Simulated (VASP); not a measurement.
# A VASP study of KCeS2 (PBEsol + U): structure first, properties next, part 2 of 3

What structure and properties does PBEsol + U give KCeS2, and how near are they to the measured ones? The start is a computed cell from the Materials Project.

VASP 6.6.1, plane waves and PAW; the level of theory is named at each step.

Still holding for the runs below: The cell holds one magnetic atom, so no antiferromagnetic order fits into it. DFT+U on an f shell has many metastable occupations, and no search among them was made.

So far, gap on the k-mesh (eV): step 2 (magnetic order: ferromagnetic) 2.29; step 6 (relaxing cell and atoms (PBEsol + U)) 2.29.

## Step 9: Band structure (PBEsol + U)

This step: PBEsol, DFT+U (Ce f 6 eV), spin-polarised from a ferromagnetic start; plane waves and PAW (K_sv, Ce, S) (VASP 6.6.1).

The mesh alone shows little of the dispersion and can miss band extrema, so KPOINTS_OPT adds a path through the symmetry points after the self-consistent cycle.

INCAR

```
SYSTEM = KCeS2
PREC = Accurate
ENCUT = 400
EDIFF = 1E-06
NELM = 150
ISMEAR = 0
SIGMA = 0.05
LREAL = .FALSE.
ALGO = Normal
GGA = PS
NBANDS = 33
ISPIN = 2
MAGMOM = -0 0.992 -0.01 -0.01
LDAU = .TRUE.
LDAUTYPE = 2
LDAUL = -1 3 -1
LDAUU = 0 6 0
LDAUJ = 0 0 0
LDAUPRINT = 1
LASPH = .TRUE.
LMAXMIX = 6
AMIX = 0.2
BMIX = 1E-04
AMIX_MAG = 0.8
BMIX_MAG = 1E-04
LORBIT = 11
LWAVE = .FALSE.
LCHARG = .FALSE.
KPAR = 8
```

POSCAR

```
KCeS2
1.0
    2.1041055605      1.2148059118      7.2583261421
   -2.1041055605      1.2148059118      7.2583261421
    0.0000000000     -2.4296118235      7.2583261421
K Ce S
1 1 2
Direct
    0.5000000000      0.5000000000      0.5000000000
    0.0000000000      0.0000000000      0.0000000000
    0.2629669045      0.2629669045      0.2629669045
    0.7370330955      0.7370330955      0.7370330955
```

KPOINTS

```
Automatic mesh
0
Gamma
7 7 7
0 0 0
```

KPOINTS_OPT

```
Line mode
16
Line-mode
Reciprocal
  0.00000000   0.00000000   0.00000000 GAMMA
  0.50000000   0.00000000   0.00000000 L

  0.50000000   0.00000000   0.00000000 L
  0.50000000   0.18534119  -0.18534119 B1

  0.81465881   0.50000000   0.18534119 B
  0.50000000   0.50000000   0.50000000 Z

  0.50000000   0.50000000   0.50000000 Z
  0.00000000   0.00000000   0.00000000 GAMMA

  0.00000000   0.00000000   0.00000000 GAMMA
  0.34267060   0.00000000  -0.34267060 X

  0.65732940   0.34267060   0.00000000 Q
  0.50000000   0.50000000   0.00000000 F

  0.50000000   0.50000000   0.00000000 F
  0.65732940   0.65732940   0.18534119 P1

  0.65732940   0.65732940   0.18534119 P1
  0.50000000   0.50000000   0.50000000 Z

  0.50000000   0.00000000   0.00000000 L
  0.81465881   0.34267060   0.34267060 P
```

Potentials, in the order of the species: K_sv, Ce and S (PBE family, release 64).

On the command line:

```sh
$ mpirun -np 8 vasp_std
```

Elapsed: 13 min, on 8 MPI ranks of Intel Xeon Platinum 8259CL at 2.50GHz (Skylake/Cascade Lake), shared host; peak memory 4.6 GiB; 68 min of CPU time.

Spin-orbit coupling is off here; with elements this heavy it splits and shifts levels by tenths of an eV or more.

Numbers from this step:

```
bands                             : 33
Fermi energy                      : 2.544 eV
pressure                          : 0.01517 GPa
least gap on mesh and path        : 2.238 eV
least direct gap on mesh and path : 2.584 eV
conduction bottom at k            : 0.5, 0.5, 0
```

Spin up. Electronic bands along the path, in eV, zero at the valence-band top; v1 is the highest filled band, c1 the lowest empty one:

| point | v4 | v3 | v2 | v1 | c1 | c2 | c3 | c4 |
| --- | --- | --- | --- | --- | --- | --- | --- | --- |
| Γ | -1.05 | -0.21 | -0.02 | -0.02 | 3.41 | 3.41 | 3.90 | 3.94 |
| 0.53 of the way | -1.31 | -0.98 | -0.38 | -0.24 | 3.01 | 4.23 | 4.25 | 4.54 |
| L | -1.27 | -0.96 | -0.70 | -0.43 | 2.73 | 4.50 | 4.68 | 4.88 |
| 0.47 of the way | -1.01 | -0.94 | -0.91 | -0.61 | 3.19 | 4.35 | 4.37 | 4.67 |
| B1 | -1.06 | -0.97 | -0.95 | -0.57 | 3.43 | 3.89 | 4.22 | 4.75 |
| jump to B | -1.06 | -0.97 | -0.95 | -0.57 | 3.43 | 3.89 | 4.22 | 4.75 |
| 0.53 of the way | -1.01 | -0.83 | -0.61 | -0.24 | 3.17 | 3.37 | 4.45 | 4.56 |
| Z | -1.08 | -1.00 | -0.15 | -0.15 | 3.50 | 3.50 | 3.84 | 4.73 |
| 0.53 of the way | -1.05 | -0.54 | -0.07 | -0.07 | 3.45 | 3.45 | 3.87 | 4.36 |
| Γ | -1.05 | -0.21 | -0.02 | -0.02 | 3.41 | 3.41 | 3.90 | 3.94 |
| 0.47 of the way | -1.05 | -0.99 | -0.65 | -0.23 | 3.46 | 3.64 | 4.51 | 4.64 |
| X | -1.03 | -1.00 | -0.95 | -0.57 | 3.46 | 4.05 | 4.07 | 4.75 |
| jump to Q | -1.03 | -1.00 | -0.95 | -0.57 | 3.46 | 4.05 | 4.07 | 4.75 |
| 0.47 of the way | -1.03 | -0.95 | -0.91 | -0.46 | 2.74 | 4.30 | 4.44 | 4.79 |
| F | -1.15 | -0.95 | -0.41 | -0.35 | 2.24 | 4.58 | 4.82 | 4.88 |
| 0.53 of the way | -1.14 | -0.95 | -0.42 | -0.35 | 2.26 | 4.57 | 4.80 | 4.87 |
| P1 | -1.13 | -0.95 | -0.46 | -0.36 | 2.33 | 4.55 | 4.78 | 4.86 |
| 0.47 of the way | -1.04 | -0.96 | -0.36 | -0.26 | 2.74 | 4.06 | 4.17 | 4.51 |
| Z | -1.08 | -1.00 | -0.15 | -0.15 | 3.50 | 3.50 | 3.84 | 4.73 |
| jump to L | -1.27 | -0.96 | -0.70 | -0.43 | 2.73 | 4.50 | 4.68 | 4.88 |
| 0.53 of the way | -1.18 | -0.95 | -0.61 | -0.40 | 2.56 | 4.57 | 4.71 | 4.87 |
| P | -1.13 | -0.95 | -0.46 | -0.36 | 2.33 | 4.55 | 4.78 | 4.86 |

Of the projections kept (K, Ce, S), the largest for each band there; the rest of the weight can lie on other orbitals:

| point | v4 | v3 | v2 | v1 | c1 | c2 | c3 | c4 |
| --- | --- | --- | --- | --- | --- | --- | --- | --- |
| Γ | Ce 1.00 | S 0.88 | S 0.90 | S 0.90 | Ce 0.97 | Ce 0.97 | Ce 0.80 | S 0.44 |
| L | S 0.81 | Ce 0.99 | S 0.86 | S 0.88 | Ce 0.82 | Ce 0.92 | Ce 0.98 | Ce 1.00 |
| B1 | S 0.80 | S 0.82 | Ce 1.00 | S 0.88 | Ce 0.90 | Ce 0.84 | Ce 0.91 | Ce 0.98 |
| B | S 0.80 | S 0.82 | Ce 1.00 | S 0.88 | Ce 0.90 | Ce 0.84 | Ce 0.91 | Ce 0.98 |
| Z | Ce 0.77 | Ce 0.64 | S 0.89 | S 0.89 | Ce 0.98 | Ce 0.98 | Ce 0.81 | Ce 0.90 |
| Γ | Ce 1.00 | S 0.88 | S 0.90 | S 0.90 | Ce 0.97 | Ce 0.97 | Ce 0.80 | S 0.44 |

Spin down. Electronic bands along the path, in eV, zero at the valence-band top; v1 is the highest filled band, c1 the lowest empty one:

| point | v4 | v3 | v2 | v1 | c1 | c2 | c3 | c4 |
| --- | --- | --- | --- | --- | --- | --- | --- | --- |
| Γ | -1.59 | -0.21 | 0.00 | 0.00 | 3.60 | 3.60 | 3.97 | 4.07 |
| 0.53 of the way | -1.37 | -1.26 | -0.35 | -0.23 | 3.13 | 4.46 | 4.50 | 4.76 |
| L | -1.27 | -1.25 | -0.69 | -0.41 | 2.88 | 4.69 | 5.15 | 5.29 |
| 0.47 of the way | -1.18 | -0.98 | -0.89 | -0.59 | 3.37 | 4.59 | 4.64 | 5.03 |
| B1 | -1.46 | -1.05 | -0.96 | -0.55 | 3.61 | 4.11 | 4.50 | 5.22 |
| jump to B | -1.46 | -1.05 | -0.96 | -0.55 | 3.61 | 4.11 | 4.50 | 5.22 |
| 0.53 of the way | -1.42 | -0.80 | -0.60 | -0.23 | 3.28 | 3.54 | 4.72 | 4.76 |
| Z | -1.53 | -1.03 | -0.13 | -0.13 | 3.69 | 3.69 | 4.00 | 4.76 |
| 0.53 of the way | -1.56 | -0.54 | -0.06 | -0.06 | 3.64 | 3.64 | 4.03 | 4.41 |
| Γ | -1.59 | -0.21 | 0.00 | 0.00 | 3.60 | 3.60 | 3.97 | 4.07 |
| 0.47 of the way | -1.60 | -1.02 | -0.63 | -0.22 | 3.60 | 3.84 | 4.80 | 4.96 |
| X | -1.49 | -1.02 | -0.99 | -0.55 | 3.65 | 4.29 | 4.31 | 5.21 |
| jump to Q | -1.49 | -1.02 | -0.99 | -0.55 | 3.65 | 4.29 | 4.31 | 5.21 |
| 0.47 of the way | -1.16 | -1.01 | -0.88 | -0.44 | 2.88 | 4.53 | 4.72 | 5.30 |
| F | -1.25 | -1.11 | -0.40 | -0.33 | 2.37 | 4.88 | 5.29 | 5.33 |
| 0.53 of the way | -1.26 | -1.11 | -0.41 | -0.33 | 2.39 | 4.86 | 5.28 | 5.30 |
| P1 | -1.31 | -1.10 | -0.45 | -0.34 | 2.46 | 4.84 | 5.25 | 5.26 |
| 0.47 of the way | -1.38 | -0.97 | -0.34 | -0.25 | 2.85 | 4.26 | 4.42 | 4.65 |
| Z | -1.53 | -1.03 | -0.13 | -0.13 | 3.69 | 3.69 | 4.00 | 4.76 |
| jump to L | -1.27 | -1.25 | -0.69 | -0.41 | 2.88 | 4.69 | 5.15 | 5.29 |
| 0.53 of the way | -1.31 | -1.15 | -0.60 | -0.38 | 2.70 | 4.82 | 5.16 | 5.28 |
| P | -1.31 | -1.10 | -0.45 | -0.34 | 2.46 | 4.84 | 5.25 | 5.26 |

Of the projections kept (K, Ce, S), the largest for each band there; the rest of the weight can lie on other orbitals:

| point | v4 | v3 | v2 | v1 | c1 | c2 | c3 | c4 |
| --- | --- | --- | --- | --- | --- | --- | --- | --- |
| Γ | S 0.72 | S 0.90 | S 0.91 | S 0.91 | Ce 0.97 | Ce 0.97 | S 0.60 | Ce 0.86 |
| L | S 0.77 | S 0.84 | S 0.88 | S 0.89 | Ce 0.82 | Ce 0.81 | Ce 0.96 | Ce 1.00 |
| B1 | S 0.77 | S 0.81 | S 0.82 | S 0.88 | Ce 0.89 | Ce 0.80 | Ce 0.88 | Ce 0.96 |
| B | S 0.77 | S 0.81 | S 0.82 | S 0.88 | Ce 0.89 | Ce 0.80 | Ce 0.88 | Ce 0.96 |
| Z | S 0.71 | S 0.89 | S 0.90 | S 0.90 | Ce 0.98 | Ce 0.98 | Ce 0.81 | Ce 0.80 |
| Γ | S 0.72 | S 0.90 | S 0.91 | S 0.91 | Ce 0.97 | Ce 0.97 | S 0.60 | Ce 0.86 |

The path lowers the gap by 0.05 eV against the mesh alone, so a band edge lies off the mesh.

## Step 10: Total and projected DOS (PBEsol + U)

A density of states needs more k-points than a total energy; ISMEAR = -5 takes tetrahedra, and LORBIT projects the states on the PAW spheres. The mesh is finer than in the run before.

Edit INCAR of step 9 so:

```diff
@@ -5,3 +5,3 @@
 NELM = 150
-ISMEAR = 0
+ISMEAR = -5
 SIGMA = 0.05
@@ -29 +29,2 @@
 KPAR = 8
+NEDOS = 2001
```

POSCAR is that of step 9.

KPOINTS

```
Automatic mesh
0
Gamma
11 11 11
0 0 0
```

On the command line:

```sh
$ mpirun -np 8 vasp_std
```

The job ended after 18 min (8 MPI ranks; peak memory 7.1 GiB).

This step gave:

```
irreducible k-points                            : 146
Fermi energy                                    : 2.325 eV
pressure                                        : 0.01660 GPa
conduction bottom at k                          : -0.4545, -0.4545, 0.09091
least direct gap on the k-mesh, within one spin : 2.610 eV
gap on the k-mesh                               : 2.260 eV
```

The density of states has structure finer than the step of the table below, so its rows give means over 0.5 eV, whole bins alone (the curve runs from -12.0 to 5.14 eV). Peaks (eV: height): total up -1.38: 4.39, -0.91: 7.65, 4.66: 6.14, 5.04: 12.8; total down -9.98: 4.00, -1.38: 4.32, -1.10: 3.93, -0.44: 4.41; Ce f up -1.00: 5.38, 4.76: 4.55, 5.04: 10.3; S p up -1.67: 1.43, -1.38: 1.73, -1.10: 2.09, -0.44: 1.96.

States under -12.0 eV and over 5.1 eV are left out. Table of density of states by energy, zero at the valence-band top; means over each step; 7 of 15 lines; values in states/eV/cell:

| energy (eV) | total up | total down | Ce f up | Ce f down | S p up | S p down | Ce d up |
| --- | --- | --- | --- | --- | --- | --- | --- |
| -11.5 | 0 | 0 | 0 | 0 | 0 | 0 | 0 |
| -11.0 | 0.0126 | 0.0121 | 0 | 0 | 8.1e-6 | 8.1e-6 | 8.1e-6 |
| -10.5 | 1.69 | 1.67 | 8.8e-4 | 7.7e-4 | 0.00161 | 0.00161 | 0.0209 |
| -10.0 | 2.27 | 2.29 | 0.00418 | 0.00366 | 0.00102 | 0.00112 | 0.0128 |
| -9.5 | 0.0231 | 0.0412 | 5.3e-5 | 8.5e-5 | 0 | 5.3e-6 | 2.1e-5 |
| -9.0 | 0 | 0 | 0 | 0 | 0 | 0 | 0 |
| -8.5 | 0 | 0 | 0 | 0 | 0 | 0 | 0 |
| -8.0 | 0 | 0 | 0 | 0 | 0 | 0 | 0 |
| -7.5 | 0 | 0 | 0 | 0 | 0 | 0 | 0 |
| -7.0 | 0 | 0 | 0 | 0 | 0 | 0 | 0 |
| -6.5 | 0 | 0 | 0 | 0 | 0 | 0 | 0 |
| -6.0 | 0 | 0 | 0 | 0 | 0 | 0 | 0 |
| -5.5 | 0 | 0 | 0 | 0 | 0 | 0 | 0 |
| -5.0 | 0 | 0 | 0 | 0 | 0 | 0 | 0 |
| -4.5 | 0 | 0 | 0 | 0 | 0 | 0 | 0 |
| -4.0 | 0 | 0 | 0 | 0 | 0 | 0 | 0 |
| -3.5 | 0 | 0 | 0 | 0 | 0 | 0 | 0 |
| -3.0 | 0 | 0 | 0 | 0 | 0 | 0 | 0 |
| -2.5 | 0.405 | 0.331 | 6.2e-4 | 2.8e-4 | 0.128 | 0.106 | 0.0199 |
| -2.0 | 1.90 | 1.90 | 0.00774 | 0.00384 | 0.647 | 0.653 | 0.107 |
| -1.5 | 3.46 | 3.49 | 0.0240 | 0.00726 | 1.31 | 1.34 | 0.327 |
| -1.0 | 4.65 | 2.65 | 2.00 | 0.0152 | 1.07 | 1.07 | 0.129 |
| -0.5 | 3.05 | 3.03 | 0.0765 | 0.0505 | 1.38 | 1.39 | 0.0432 |
| 0.0 | 0.545 | 0.609 | 0.0175 | 0.0160 | 0.265 | 0.298 | 0.00363 |
| 0.5 | 0 | 0 | 0 | 0 | 0 | 0 | 0 |
| 1.0 | 0 | 0 | 0 | 0 | 0 | 0 | 0 |
| 1.5 | 0 | 0 | 0 | 0 | 0 | 0 | 0 |
| 2.0 | 0.00333 | 0 | 1.7e-5 | 0 | 1.6e-4 | 0 | 0.00102 |
| 2.5 | 0.381 | 0.212 | 0.00546 | 0.00198 | 0.0222 | 0.0109 | 0.122 |
| 3.0 | 1.13 | 0.926 | 0.0421 | 0.0230 | 0.0693 | 0.0559 | 0.390 |
| 3.5 | 1.05 | 1.01 | 0.0766 | 0.0456 | 0.0510 | 0.0543 | 0.405 |
| 4.0 | 1.53 | 1.27 | 0.324 | 0.127 | 0.0789 | 0.0680 | 0.463 |
| 4.5 | 3.19 | 1.63 | 1.83 | 0.349 | 0.0539 | 0.0680 | 0.383 |

The gap on this mesh is 2.26 eV. In the top eV of the valence band the largest shares in the PAW spheres are S p 41 % and Ce f 10 %. The rest lies in smaller channels or between the spheres.

## Step 11: Zone-centre phonons (PBEsol + U)

Zone-centre modes test whether the atoms sit at a minimum within this cell. IBRION = 6 takes the force constants from differences of forces between displaced cells, so the forces must be tight.

Edit INCAR of step 10 so:

```diff
@@ -3,5 +3,5 @@
 ENCUT = 400
-EDIFF = 1E-06
+EDIFF = 1E-08
 NELM = 150
-ISMEAR = -5
+ISMEAR = 0
 SIGMA = 0.05
@@ -10,3 +10,3 @@
 GGA = PS
-NBANDS = 33
+NBANDS = 25
 ISPIN = 2
@@ -29,2 +29,6 @@
 KPAR = 8
-NEDOS = 2001
+IBRION = 6
+NFREE = 2
+POTIM = 0.015
+ISIF = 2
+NSW = 1
```

POSCAR is that of step 10.

KPOINTS

```
Automatic mesh
0
Gamma
7 7 7
0 0 0
```

On the command line:

```sh
$ mpirun -np 8 vasp_std
```

It took 60 min on 8 MPI ranks; peak memory 8.2 GiB; 5.3 h of CPU time.

The last energy, forces, stress and levels in OUTCAR belong to the last displaced cell, not to the cell of POSCAR.

This step gave:

```yaml
bands: 25
irreducible_k_points: 44
pressure_of_the_cell: 0.01640 GPa
largest_force_of_the_cell: 3.80e-4 eV/Å
```

Transverse limit, no LO-TO splitting. Modes at Γ, with each element's share of the kinetic energy:

| mode | frequency (cm⁻¹) | symmetry | K % | Ce % | S % |
| --- | --- | --- | --- | --- | --- |
| 1 | -0.2 | acoustic | 16 | 57 | 26 |
| 2 | -0.2 | acoustic | 16 | 57 | 26 |
| 3 | -0.1 | acoustic | 16 | 58 | 26 |
| 4 | 96.7 | Eu | 78 | 22 | 0 |
| 5 | 96.7 | Eu | 78 | 22 | 0 |
| 6 | 152.0 | A2u | 83 | 7 | 10 |
| 7 | 172.7 | Eu | 6 | 21 | 74 |
| 8 | 172.7 | Eu | 6 | 21 | 74 |
| 9 | 200.3 | Eg | 0 | 0 | 100 |
| 10 | 200.3 | Eg | 0 | 0 | 100 |
| 11 | 221.5 | A2u | 1 | 35 | 64 |
| 12 | 246.0 | A1g | 0 | 0 | 100 |

Displacements in mode 5 (96.7 cm⁻¹), the largest set to 1:
```
K1   0.00  1.00  0.00
Ce2  0.00 -0.28  0.00
S3   0.00  0.00  0.00
S4   0.00  0.00  0.00
```

Displacements in mode 11 (221.5 cm⁻¹), the largest set to 1:
```
K1   0.00  0.00 -0.16
Ce2  0.00  0.00  0.50
S3   0.00  0.00 -1.00
S4   0.00  0.00 -1.00
```

The three acoustic modes lie within 0.2 cm⁻¹ of zero, and all others are real. By the characters of their eigenvectors the optical modes sort into (cm⁻¹) Raman active: Eg 200, A1g 246; infrared active: Eu 97, A2u 152, Eu 173, A2u 221. With a centre of inversion no mode is active in both.

## Step 12: Volume scan with PBEsol + U, volume scale 0.94

An equation of state needs energies on both sides of the minimum, all on one mesh and cutoff.

Edit INCAR of step 11 so:

```diff
@@ -3,3 +3,3 @@
 ENCUT = 400
-EDIFF = 1E-08
+EDIFF = 1E-06
 NELM = 150
@@ -29,6 +29,2 @@
 KPAR = 8
-IBRION = 6
-NFREE = 2
-POTIM = 0.015
 ISIF = 2
-NSW = 1
```

POSCAR

```
KCeS2
1.0
    2.0611525783      1.1900069960      7.1101554613
   -2.0611525783      1.1900069960      7.1101554613
    0.0000000000     -2.3800139919      7.1101554613
K Ce S
1 1 2
Direct
    0.5000000000      0.5000000000      0.5000000000
    0.0000000000      0.0000000000      0.0000000000
    0.2629669045      0.2629669045      0.2629669045
    0.7370330955      0.7370330955      0.7370330955
```

KPOINTS is that of step 11.

On the command line:

```sh
$ mpirun -np 8 vasp_std
```

Run time: 9.1 min. Hardware: 8 MPI ranks; peak memory 4.6 GiB.

The scan keeps the cell's shape and the fractional positions fixed.

Numbers from this step:

- SCF cycles: 38
- free energy (TOTEN): -22.80 eV
- Fermi energy: 3.039 eV
- pressure: 3.824 GPa
- moment of the cell, from the last line of the log: 1.000 μB
- conduction bottom at k: -0.4286, -0.4286, 0.1429
- least direct gap on the k-mesh, within one spin: 2.563 eV
- gap on the k-mesh: 2.222 eV

Force by atom:

| atom | x (eV/Å) | y (eV/Å) | z (eV/Å) | size |
| --- | --- | --- | --- | --- |
| K1 | 0.000 | 0.000 | 0.000 | 0.000 |
| Ce2 | 0.000 | 0.000 | 0.000 | 0.000 |
| S3 | 0.000 | 0.000 | -0.363 | 0.363 |
| S4 | 0.000 | 0.000 | 0.363 | 0.363 |

The pressure here is 3.82 GPa.

## Step 13: Volume scan with PBEsol + U, volume scale 0.96

INCAR is that of step 12.

POSCAR

```
KCeS2
1.0
    2.0756682156      1.1983876031      7.1602286284
   -2.0756682156      1.1983876031      7.1602286284
    0.0000000000     -2.3967752060      7.1602286284
K Ce S
1 1 2
Direct
    0.5000000000      0.5000000000      0.5000000000
    0.0000000000      0.0000000000      0.0000000000
    0.2629669045      0.2629669045      0.2629669045
    0.7370330955      0.7370330955      0.7370330955
```

KPOINTS is that of step 12.

On the command line:

```sh
$ mpirun -np 8 vasp_std
```

Elapsed: 7 min, on 8 MPI ranks; peak memory 4.5 GiB; 37 min of CPU time.

Numbers from this step:

```yaml
scf_cycles: 28
free_energy_toten: -22.85 eV
fermi_energy: 2.881 eV
pressure: 2.414 GPa
moment_of_the_cell_from_the_last_line_of_the_log: 1 μB
least_direct_gap_on_the_k_mesh_within_one_spin: 2.595 eV
gap_on_the_k_mesh: 2.248 eV
```

Force by atom:

| atom | x (eV/Å) | y (eV/Å) | z (eV/Å) | size |
| --- | --- | --- | --- | --- |
| K1 | 0.000 | 0.000 | 0.000 | 0.000 |
| Ce2 | 0.000 | 0.000 | 0.000 | 0.000 |
| S3 | 0.000 | 0.000 | -0.233 | 0.233 |
| S4 | 0.000 | 0.000 | 0.233 | 0.233 |

The pressure falls from 3.82 to 2.41 GPa.

The run ends at a pressure of 2.41 GPa, with forces up to 0.23 eV/Å.

## Step 14: Volume scan with PBEsol + U, volume scale 0.98

INCAR is that of step 13.

POSCAR

```
KCeS2
1.0
    2.0899836212      1.2066526063      7.2096110760
   -2.0899836212      1.2066526063      7.2096110760
    0.0000000000     -2.4133052126      7.2096110760
K Ce S
1 1 2
Direct
    0.5000000000      0.5000000000      0.5000000000
    0.0000000000      0.0000000000      0.0000000000
    0.2629669045      0.2629669045      0.2629669045
    0.7370330955      0.7370330955      0.7370330955
```

KPOINTS is that of step 13.

On the command line:

```sh
$ mpirun -np 8 vasp_std
```

Elapsed: 6.5 min, on 8 MPI ranks; peak memory 4.5 GiB.

The pressure falls from 2.41 to 1.16 GPa.

The run ends at a pressure of 1.16 GPa, with forces up to 0.11 eV/Å.

## Step 15: Volume scan with PBEsol + U, volume scale 1

INCAR is that of step 14.

POSCAR

```
KCeS2
1.0
    2.1041055605      1.2148059118      7.2583261421
   -2.1041055605      1.2148059118      7.2583261421
    0.0000000000     -2.4296118235      7.2583261421
K Ce S
1 1 2
Direct
    0.5000000000      0.5000000000      0.5000000000
    0.0000000000      0.0000000000      0.0000000000
    0.2629669045      0.2629669045      0.2629669045
    0.7370330955      0.7370330955      0.7370330955
```

KPOINTS is that of step 14.

On the command line:

```sh
$ mpirun -np 8 vasp_std
```

The job ended after 6.3 min (8 MPI ranks; peak memory 4.4 GiB; 33 min of CPU time).

The pressure falls from 1.16 to 0.02 GPa.

The run ends at a pressure of 0.02 GPa, with forces up to 3.7e-4 eV/Å.

## Step 16: Volume scan with PBEsol + U, volume scale 1.02

INCAR is that of step 15.

POSCAR

```
KCeS2
1.0
    2.1180404405      1.2228512185      7.3063959280
   -2.1180404405      1.2228512185      7.3063959280
    0.0000000000     -2.4457024370      7.3063959280
K Ce S
1 1 2
Direct
    0.5000000000      0.5000000000      0.5000000000
    0.0000000000      0.0000000000      0.0000000000
    0.2629669045      0.2629669045      0.2629669045
    0.7370330955      0.7370330955      0.7370330955
```

KPOINTS is that of step 15.

On the command line:

```sh
$ mpirun -np 8 vasp_std
```

Elapsed: 6.2 min, on 8 MPI ranks; peak memory 4.4 GiB.

The pressure falls from 0.02 to -1.01 GPa.

The run ends at a pressure of -1.01 GPa, with forces up to 0.11 eV/Å.

(Part 2 of 3 ends here.)

[Lines on the potential files, build, host, timing and source positions are cut from VASP's logs without a mark.]

[Logs are printed without paths, hosts, clocks, repeated set-up lines and the standing remarks that a program may print on its own settings, such as how far it seeks lower states.]

[Hosts, paths, dates, database ids (printed as entryN), source tags and the programs' standing remarks are cut or masked in the printed files.]

[A measured line is paired with the nearest computed mode of its activity, which favours agreement.]

[In band tables of VASP the shares of atoms and orbitals are scaled to a sum of 1 inside the atoms' spheres.]
